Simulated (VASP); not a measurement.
# SiO2: GW quasiparticle gap, part 2 of 3

How does the gap of SiO2 change from the starting functional to GW? The cell has space group R32, a computed entry that need not be the common form of this compound. The start is a computed cell from the Materials Project.

VASP 6.6.1, plane waves and PAW; the level of theory is named at each step.

So far. Step 2 (Ground state): The cell has a gap of 6.36 eV on mesh and path and a pressure of -2.2 GPa, which holds the misfit of the given cell and coordinates with this functional, and any error of cutoff, mesh and data sets.

## (3) Empty bands

Level of this step: r2SCAN; plane waves and PAW (Si_GW, O_GW) (VASP).

The next step needs empty bands that the ground-state run didn't converge, so the Hamiltonian is diagonalised exactly for NBANDS bands, in a single step. LOPTICS writes the k-derivatives of the orbitals (WAVEDER), which give the long-wavelength limit of the screening.

File INCAR:

```
SYSTEM = SiO2
PREC = Accurate
ENCUT = 440
ISMEAR = 0
SIGMA = 0.01
LREAL = .FALSE.
METAGGA = R2SCAN
LASPH = .TRUE.
NBANDS = 240
ALGO = Exact
NELM = 1
LWAVE = .TRUE.
LCHARG = .FALSE.
LOPTICS = .TRUE.
NEDOS = 1000
CSHIFT = 0.1
```

File POSCAR:

```
SiO2
1.0
    3.9755720963      2.2952976200      2.6165425814
   -3.9755720963      2.2952976200      2.6165425814
    0.0000000000     -4.5905952400      2.6165425814
Si O
3 6
Direct
    0.7156709200      0.2843290800      0.5000000000
    0.5000000000      0.7156709200      0.2843290800
    0.2843290800      0.5000000000      0.7156709200
    0.3094882300      0.6905117700      0.5000000000
    0.5000000000      0.3094882300      0.6905117700
    0.6905117700      0.5000000000      0.3094882300
    0.0000000000      0.3335183400      0.6664816700
    0.6664816700      0.0000000000      0.3335183400
    0.3335183400      0.6664816700      0.0000000000
```

File KPOINTS:

```
Automatic mesh
0
Gamma
4 4 4
0 0 0
```

PAW data sets: Si_GW and O_GW (PBE family, release 64).

On the command line:

```console
> mpirun -np 8 vasp_std
```

The program printed:

```text
[banner, memory and clock lines left out]
running    8 mpi-ranks, on    1 nodes
 distrk:  each k-point on    8 cores,    1 groups
 distr:  one band on    1 cores,    8 groups

 POSCAR found type information on POSCAR SiO
 POSCAR found :  2 types and       9 ions
 [... a notice as in an earlier step ...]

 [... a notice as in an earlier step ...]

 LDA part: xc-table for (None), standard interpolation
 found WAVECAR, reading the header
  number of bands has changed, file:    33 present:   240
  trying to continue reading WAVECAR, but it might fail
 POSCAR, INCAR and KPOINTS ok, starting setup
 FFT: planning ... GRIDC
 FFT: planning ... GRID_SOFT
 FFT: planning ... GRID
 reading WAVECAR
 random initialization beyond band           33
 the WAVECAR file was read successfully
 initial charge from wavefunction
 entering main loop
       N       E                     dE             d eps       ncg     rms          rms(c)
DIA:   1    -0.891614427014E+02   -0.89161E+02    0.00000E+00     0   0.000E+00
   1 F= -.89161443E+02 E0= -.89161443E+02  d E =-.647377E-80
 writing wavefunctions
 optical routines
 imaginary and real dielectric function
 direction            1
 direction            2
 direction            3
```

Elapsed: 2.9 min, on 8 MPI ranks of AMD EPYC 7R43, shared host; peak memory 3.8 GiB.

Parts of OUTCAR (step 3):

```text
The static configuration has the point symmetry D_3 .

 Found     13 irreducible k-points:

   k-points           NKPTS =     13   k-points in BZ     NKDIM =     13   number of bands    NBANDS=    240

   NELECT =      48.0000    total number of electrons

 E-fermi :  -1.2896

 k-point     1 :       0.0000    0.0000    0.0000
  band No.  band energies     occupation
    ...
     20      -2.2481      2.00000
     21      -2.2481      2.00000
     22      -1.7680      2.00000
     23      -1.7680      2.00000
     24      -1.4220      2.00000
     25       4.9518      0.00000
     26       8.4921      0.00000
     27       8.8756      0.00000
     28       9.0673      0.00000
     29       9.0673      0.00000
    ...

 k-point     2 :       0.2500    0.0000   -0.0000
  band No.  band energies     occupation
    ...
     20      -2.3086      2.00000
     21      -2.2419      2.00000
     22      -2.0767      2.00000
     23      -1.6237      2.00000
     24      -1.5067      2.00000
     25       5.5160      0.00000
     26       8.0367      0.00000
     27       8.6859      0.00000
     28       9.2119      0.00000
     29       9.3883      0.00000
    ...

  Total       -2.0981720     -2.0981720     -1.8164554     -0.0000000      0.0000000      0.0000000
  in kB      -23.4657252    -23.4657252    -20.3150374     -0.0000000      0.0000000      0.0000000
  external PRESSURE =     -22.4154959 kB  Pullay stress =       0.0000000 kB

 POSITION                                       TOTAL-FORCE (eV/Angst)
 -----------------------------------------------------------------------------------
      1.71483      0.00000      3.92481        -0.039888      0.000000      0.000000
     -0.85742      1.48509      3.92481         0.019944     -0.034544     -0.000000
     -0.85742     -1.48509      3.92481         0.019944      0.034544     -0.000000
     -1.51479      0.00000      3.92481         0.009196      0.000000      0.000000
      0.75739     -1.31184      3.92481        -0.004598      0.007964     -0.000000
      0.75739      1.31184      3.92481        -0.004598     -0.007964     -0.000000
     -1.32593     -2.29402      2.61654        -0.001929      0.003341     -0.000000
      2.64965     -0.00127      2.61654        -0.001929     -0.003341     -0.000000
     -1.32372      2.29530      2.61654         0.003858      0.000000     -0.000000
 -----------------------------------------------------------------------------------
    total drift:                                0.000001      0.000000     -0.000106

  FREE ENERGIE OF THE ION-ELECTRON SYSTEM (eV)
  ---------------------------------------------------
  free  energy   TOTEN  =       -89.1614427014 eV

  energy  without entropy=      -89.1614427014  energy(sigma->0) =      -89.16144270

 plasma frequency squared (from intraband transitions) (eV^2)
  --------------------------------------------------------------------------------------
       0.000       0.000       0.000
       0.000       0.000       0.000
       0.000       0.000       0.000

[... 7 parts as in an earlier step ...]

[... 5 further parts left out ...]
```

The gap is read on the k-mesh alone, so it is an upper bound where the band edges lie off the mesh.

A gap read on the k-mesh alone can miss the band edges.

Numbers from this step:

| Quantity | Value |
| --- | --- |
| gap on the k-mesh | 6.374 eV |
| least direct gap on the k-mesh | 6.374 eV |

WAVECAR now holds 240 bands for 48 electrons. Its independent-particle dielectric tensor has xx, yy, zz = 2.1, 2.1, 2.1 on this mesh, which isn't tested for convergence in mesh or bands and lacks local fields.

## (4) G0W0, ENCUTGW 80, bands in the sums 240

This step: G0W0 on r2SCAN; plane waves and PAW (Si_GW, O_GW) (VASP 6.6.1).

G0W0 keeps orbitals and screening fixed and shifts each of the lowest NBANDSGW levels once.

File INCAR:

```
SYSTEM = SiO2
PREC = Accurate
ENCUT = 440
ISMEAR = 0
SIGMA = 0.01
LREAL = .FALSE.
METAGGA = R2SCAN
LASPH = .TRUE.
NBANDS = 240
ALGO = EVGW0
NELMGW = 1
ENCUTGW = 80
NOMEGA = 48
PRECFOCK = Fast
NBANDSGW = 32
LWAVE = .FALSE.
LCHARG = .FALSE.
```

POSCAR is that of step 3.

KPOINTS is that of step 3.

On the command line:

```console
> mpirun -np 8 vasp_std
```

The program printed:

```text
[banner, memory and clock lines left out]
running    8 mpi-ranks, on    1 nodes
 distrk:  each k-point on    8 cores,    1 groups
 distr:  one band on    1 cores,    8 groups

 POSCAR found type information on POSCAR SiO
 POSCAR found :  2 types and       9 ions
 [... a notice as in an earlier step ...]

 [... a notice as in an earlier step ...]

|                                                                             |
|           W    W    AA    RRRRR   N    N  II  N    N   GGGG   !!!           |
|           W    W   A  A   R    R  NN   N  II  NN   N  G    G  !!!           |
|           W    W  A    A  R    R  N N  N  II  N N  N  G       !!!           |
|           W WW W  AAAAAA  RRRRR   N  N N  II  N  N N  G  GGG   !            |
|           WW  WW  A    A  R   R   N   NN  II  N   NN  G    G                |
|           W    W  A    A  R    R  N    N  II  N    N   GGGG   !!!           |
|                                                                             |
|     The default for ENCUTGWSOFT is different in this version of VASP.       |
|     please manually set ENCUTGWSOFT =80 in the INCAR file.                  |
|                                                                             |

 LDA part: xc-table for (None), standard interpolation
 found WAVECAR, reading the header
 POSCAR, INCAR and KPOINTS ok, starting setup
 FFT: planning ... GRIDC
 FFT: planning ... GRID_SOFT
 FFT: planning ... GRID
 reading WAVECAR
 the WAVECAR file was read successfully
 initial charge from wavefunction
 available memory per node:     86.97 GB, setting MAXMEM to     89061

 The Fermi energy was updated, please check that it is located mid-gap
 values below the HOMO (VB) or above the LUMO (CB) will cause erroneous energies
 E-fermi :   1.7649

 calculate exact exchange contribution
 the WAVEDER file was read successfully
energies w=
    0.000    0.000    1.321    0.000    2.636    0.000    3.942    0.000
    5.234    0.000    6.508    0.000    7.763    0.000    8.996    0.000
   10.207    0.000   11.397    0.000   12.566    0.000   13.715    0.000
   14.848    0.000   15.966    0.000   17.074    0.000   18.173    0.000
   19.269    0.000   20.364    0.000   21.464    0.000   22.572    0.000
   23.694    0.000   24.835    0.000   26.001    0.000   27.198    0.000
   28.434    0.000   29.717    0.000   31.056    0.000   32.462    0.000
   33.947    0.000   35.526    0.000   37.217    0.000   39.040    0.000
   41.022    0.000   43.193    0.000   45.592    0.000   48.270    0.000
   51.288    0.000   54.730    0.000   58.705    0.000   63.359    0.000
   68.899    0.000   75.615    0.000   83.939    0.000   94.536    0.000
  108.480    0.000  127.643    0.000  155.582    0.000  200.000    0.000
 responsefunction array rank=     248
 LDA part: xc-table for (None), standard interpolation

 min. memory requirement per mpi rank    288.9 MB, per node   2311.2 MB

 allocating   6 responsefunctions rank=   248
 shmem allocating  48 responsefunctions rank=   248
 response function shared by NCSHMEM nodes    1
 Doing            6  frequencies on each core in blocks of           48
NQ=   1    0.0000    0.0000    0.0000,
|.........|.........|.........|.........|.........|.........|.........|.........
 performed        863000 updates of chi_q(r,r)
 total number of BLAS operations        313.31 Gflops
NQ=   2    0.2500    0.0000   -0.0000,
|.........|.........|.........|.........|.........|.........|.........|.........
 performed       2355000 updates of chi_q(r,r)
 total number of BLAS operations        950.65 Gflops
NQ=   3    0.5000    0.0000   -0.0000,
|.........|.........|.........|.........|.........|.........|.........|.........
 performed       3479000 updates of chi_q(r,r)
 total number of BLAS operations       1451.63 Gflops
NQ=   4    0.2500    0.2500   -0.0000,
|.........|.........|.........|.........|.........|.........|.........|.........
 performed       4971000 updates of chi_q(r,r)
 total number of BLAS operations       2094.50 Gflops
NQ=   5    0.5000    0.2500   -0.0000,
|.........|.........|.........|.........|.........|.........|.........|.........
 performed       6617000 updates of chi_q(r,r)
 total number of BLAS operations       2809.63 Gflops
NQ=   6   -0.2500    0.2500    0.0000,
|.........|.........|.........|.........|.........|.........|.........|.........
 performed       7864000 updates of chi_q(r,r)
 total number of BLAS operations       3374.82 Gflops
NQ=   7    0.5000    0.5000   -0.0000,
|.........|.........|.........|.........|.........|.........|.........|.........
 performed       9003000 updates of chi_q(r,r)
 total number of BLAS operations       3874.07 Gflops
NQ=   8    0.2500    0.2500    0.2500,
|.........|.........|.........|.........|.........|.........|.........|.........
 performed      10019000 updates of chi_q(r,r)
 total number of BLAS operations       4358.37 Gflops
NQ=   9    0.5000    0.2500    0.2500,
|.........|.........|.........|.........|.........|.........|.........|.........
 performed      11511000 updates of chi_q(r,r)
 total number of BLAS operations       5001.24 Gflops
NQ=  10   -0.2500    0.2500    0.2500,
|.........|.........|.........|.........|.........|.........|.........|.........
 performed      13003000 updates of chi_q(r,r)
 total number of BLAS operations       5660.85 Gflops
NQ=  11    0.5000    0.5000    0.2500,
|.........|.........|.........|.........|.........|.........|.........|.........
 performed      14495000 updates of chi_q(r,r)
 total number of BLAS operations       6314.85 Gflops
NQ=  12   -0.2500    0.5000    0.2500,
|.........|.........|.........|.........|.........|.........|.........|.........
 performed      15819000 updates of chi_q(r,r)
 total number of BLAS operations       6875.18 Gflops
NQ=  13    0.5000    0.5000    0.5000,
|.........|.........|.........|.........|.........|.........|.........|.........
 performed      16682000 updates of chi_q(r,r)
 total number of BLAS operations       7286.33 Gflops
 resolving degeneracies of screened two electron integrals

 calculate QP shifts <psi_nk| G(iteration)W_0 |psi_nk>: iteration 1
 entering main loop
```

Wall time 4.8 min (8 MPI ranks); peak memory 2.5 GiB.

From OUTCAR (step 4):

```text
The static configuration has the point symmetry D_3 .

 Found     13 irreducible k-points:

   k-points           NKPTS =     13   k-points in BZ     NKDIM =     64   number of bands    NBANDS=    240

   NELECT =      48.0000    total number of electrons

 E-fermi :   1.7649

 QP shifts <psi_nk| G(iteration)W_0 |psi_nk>: iteration 1
 for sc-GW calculations column KS-energies equals QP-energies in previous step
 and V_xc(KS)=  KS-energies - (<T + V_ion + V_H > + <T+V_H+V_ion>^1  + <V_x>^1)
 k-point   1 :       0.0000    0.0000    0.0000
  band No.  KS-energies  QP-energies   sigma(KS)   V_xc(KS)     V^pw_x(r,r')   Z            occupation Imag(sigma)
    ...
     21      -2.2481      -3.7647     -21.4780     -19.6343     -25.2795       0.8226       2.0000       0.1480
     22      -1.7680      -3.2369     -21.6451     -19.8583     -25.3647       0.8221       2.0000       0.1428
     23      -1.7680      -3.2369     -21.6451     -19.8583     -25.3647       0.8221       2.0000       0.1428
     24      -1.4220      -2.8201     -21.9755     -20.2834     -25.6872       0.8262       2.0000       0.1385
     25       4.9518       6.0159      -7.0227      -8.2181      -4.4374       0.8902       0.0000      -0.0856
     26       8.4921       9.7317      -6.5590      -7.9666      -4.0675       0.8806       0.0000      -0.0982
     27       8.8756      10.5865      -8.4411     -10.4074      -5.1572       0.8701       0.0000      -0.1083
     28       9.0673      10.8491      -9.0837     -11.1445      -5.7880       0.8646       0.0000      -0.1122
    ...

 k-point   2 :       0.2500    0.0000   -0.0000
  band No.  KS-energies  QP-energies   sigma(KS)   V_xc(KS)     V^pw_x(r,r')   Z            occupation Imag(sigma)
    ...
     21      -2.2419      -3.7536     -21.4760     -19.6396     -25.2699       0.8231       2.0000       0.1478
     22      -2.0767      -3.5981     -21.3756     -19.5231     -25.0817       0.8213       2.0000       0.1459
     23      -1.6237      -3.0646     -21.8063     -20.0558     -25.5365       0.8231       2.0000       0.1414
     24      -1.5067      -2.9274     -21.8832     -20.1608     -25.6016       0.8249       2.0000       0.1397
     25       5.5160       6.6466      -7.2672      -8.5402      -4.7157       0.8882       0.0000      -0.0867
     26       8.0367       9.2717      -6.7138      -8.1129      -4.2000       0.8827       0.0000      -0.0953
     27       8.6859      10.4227      -9.0112     -11.0158      -5.8329       0.8664       0.0000      -0.1093
     28       9.2119      10.9267      -8.7051     -10.6827      -5.5136       0.8672       0.0000      -0.1107
    ...

 k-point   3 :       0.5000    0.0000   -0.0000
  band No.  KS-energies  QP-energies   sigma(KS)   V_xc(KS)     V^pw_x(r,r')   Z            occupation Imag(sigma)
    ...
     21      -2.2727      -3.7878     -21.4257     -19.5843     -25.2108       0.8228       2.0000       0.1477
     22      -2.2113      -3.7401     -21.4475     -19.5871     -25.2145       0.8217       2.0000       0.1477
     23      -1.6996      -3.1527     -21.7840     -20.0163     -25.5281       0.8220       2.0000       0.1429
     24      -1.4583      -2.8725     -21.9243     -20.2115     -25.6537       0.8256       2.0000       0.1395
     25       6.6280       7.9667      -7.9769      -9.4965      -5.2665       0.8809       0.0000      -0.0943
     26       7.0413       8.1431      -6.6864      -7.9279      -4.4024       0.8875       0.0000      -0.0875
     27       8.3705       9.9820      -8.2859     -10.1341      -5.1969       0.8719       0.0000      -0.1048
     28       9.1402      10.7648      -8.4094     -10.2781      -5.2962       0.8694       0.0000      -0.1088
    ...

[... 7 parts as in an earlier step ...]

[... 5 further parts left out ...]
```

Numbers from this step:

| Property | Result |
| --- | --- |
| quasiparticle gap on the mesh | 8.836 eV |
| smallest direct quasiparticle gap on the mesh | 8.836 eV |
| gap of the starting orbitals on the mesh | 6.374 eV |

GW takes the gap from 6.374 to 8.836 eV. The value holds for 240 bands, ENCUTGW = 80 eV and this mesh, and isn't shown to be converged in them.

## (5) Empty bands

This step: r2SCAN; plane waves and PAW (Si_GW, O_GW) (VASP 6.6.1).

The empty bands are made again, for the run that follows.

File INCAR:

```
SYSTEM = SiO2
PREC = Accurate
ENCUT = 440
ISMEAR = 0
SIGMA = 0.01
LREAL = .FALSE.
METAGGA = R2SCAN
LASPH = .TRUE.
NBANDS = 376
ALGO = Exact
NELM = 1
LWAVE = .TRUE.
LCHARG = .FALSE.
LOPTICS = .TRUE.
NEDOS = 1000
CSHIFT = 0.1
```

POSCAR is that of step 4.

KPOINTS is that of step 4.

On the command line:

```console
> mpirun -np 8 vasp_std
```

The program printed:

```text
[banner, memory and clock lines left out]
running    8 mpi-ranks, on    1 nodes
[...]
[... a notice as in an earlier step ...]

 [... a notice as in an earlier step ...]

 LDA part: xc-table for (None), standard interpolation
 found WAVECAR, reading the header
  number of bands has changed, file:    33 present:   376
  trying to continue reading WAVECAR, but it might fail
 POSCAR, INCAR and KPOINTS ok, starting setup
[...]
reading WAVECAR
 random initialization beyond band           33
 the WAVECAR file was read successfully
 initial charge from wavefunction
 entering main loop
       N       E                     dE             d eps       ncg     rms          rms(c)
DIA:   1    -0.891614427013E+02   -0.89161E+02    0.00000E+00     0   0.000E+00
   1 F= -.89161443E+02 E0= -.89161443E+02  d E =-.254377E-17
 writing wavefunctions
 optical routines
 imaginary and real dielectric function
 direction            1
 direction            2
 direction            3
```

It took 3.1 min on 8 MPI ranks; peak memory 3.9 GiB; 24 min of CPU time.

OUTCAR, selected parts (step 5):

```text
 POSITION                                       TOTAL-FORCE (eV/Angst)
 -----------------------------------------------------------------------------------
      1.71483      0.00000      3.92481        -0.039888     -0.000000     -0.000000
     -0.85742      1.48509      3.92481         0.019944     -0.034544      0.000000
     -0.85742     -1.48509      3.92481         0.019944      0.034544      0.000000
     -1.51479      0.00000      3.92481         0.009196     -0.000000      0.000000
      0.75739     -1.31184      3.92481        -0.004598      0.007964      0.000000
      0.75739      1.31184      3.92481        -0.004598     -0.007964      0.000000
     -1.32593     -2.29402      2.61654        -0.001929      0.003341      0.000000
      2.64965     -0.00127      2.61654        -0.001929     -0.003341      0.000000
     -1.32372      2.29530      2.61654         0.003858     -0.000000      0.000000
 -----------------------------------------------------------------------------------
    total drift:                                0.000001      0.000000     -0.000106

  FREE ENERGIE OF THE ION-ELECTRON SYSTEM (eV)
  ---------------------------------------------------
  free  energy   TOTEN  =       -89.1614427013 eV

  energy  without entropy=      -89.1614427013  energy(sigma->0) =      -89.16144270

[... 2 parts as in an earlier step ...]

[... 2 further parts left out ...]
[key lines of the parts left out:]
E-fermi :  -1.3661
```

WAVECAR now holds 376 bands for 48 electrons.

(Continued in part 3 of 3.)

[Lines on the potential files, build, host, timing and source positions are cut from VASP's logs without a mark.]

[Logs are printed without paths, hosts, clocks, repeated set-up lines and the standing remarks that a program may print on its own settings, such as how far it seeks lower states.]

[Hosts, paths, dates, database ids (printed as entryN), source tags and the programs' standing remarks are cut or masked in the printed files.]

[Pressures printed for these runs are not shown converged in the cutoff: they can be off by several GPa and have the wrong sign.]

[In band tables of VASP the shares of atoms and orbitals are scaled to a sum of 1 inside the atoms' spheres.]
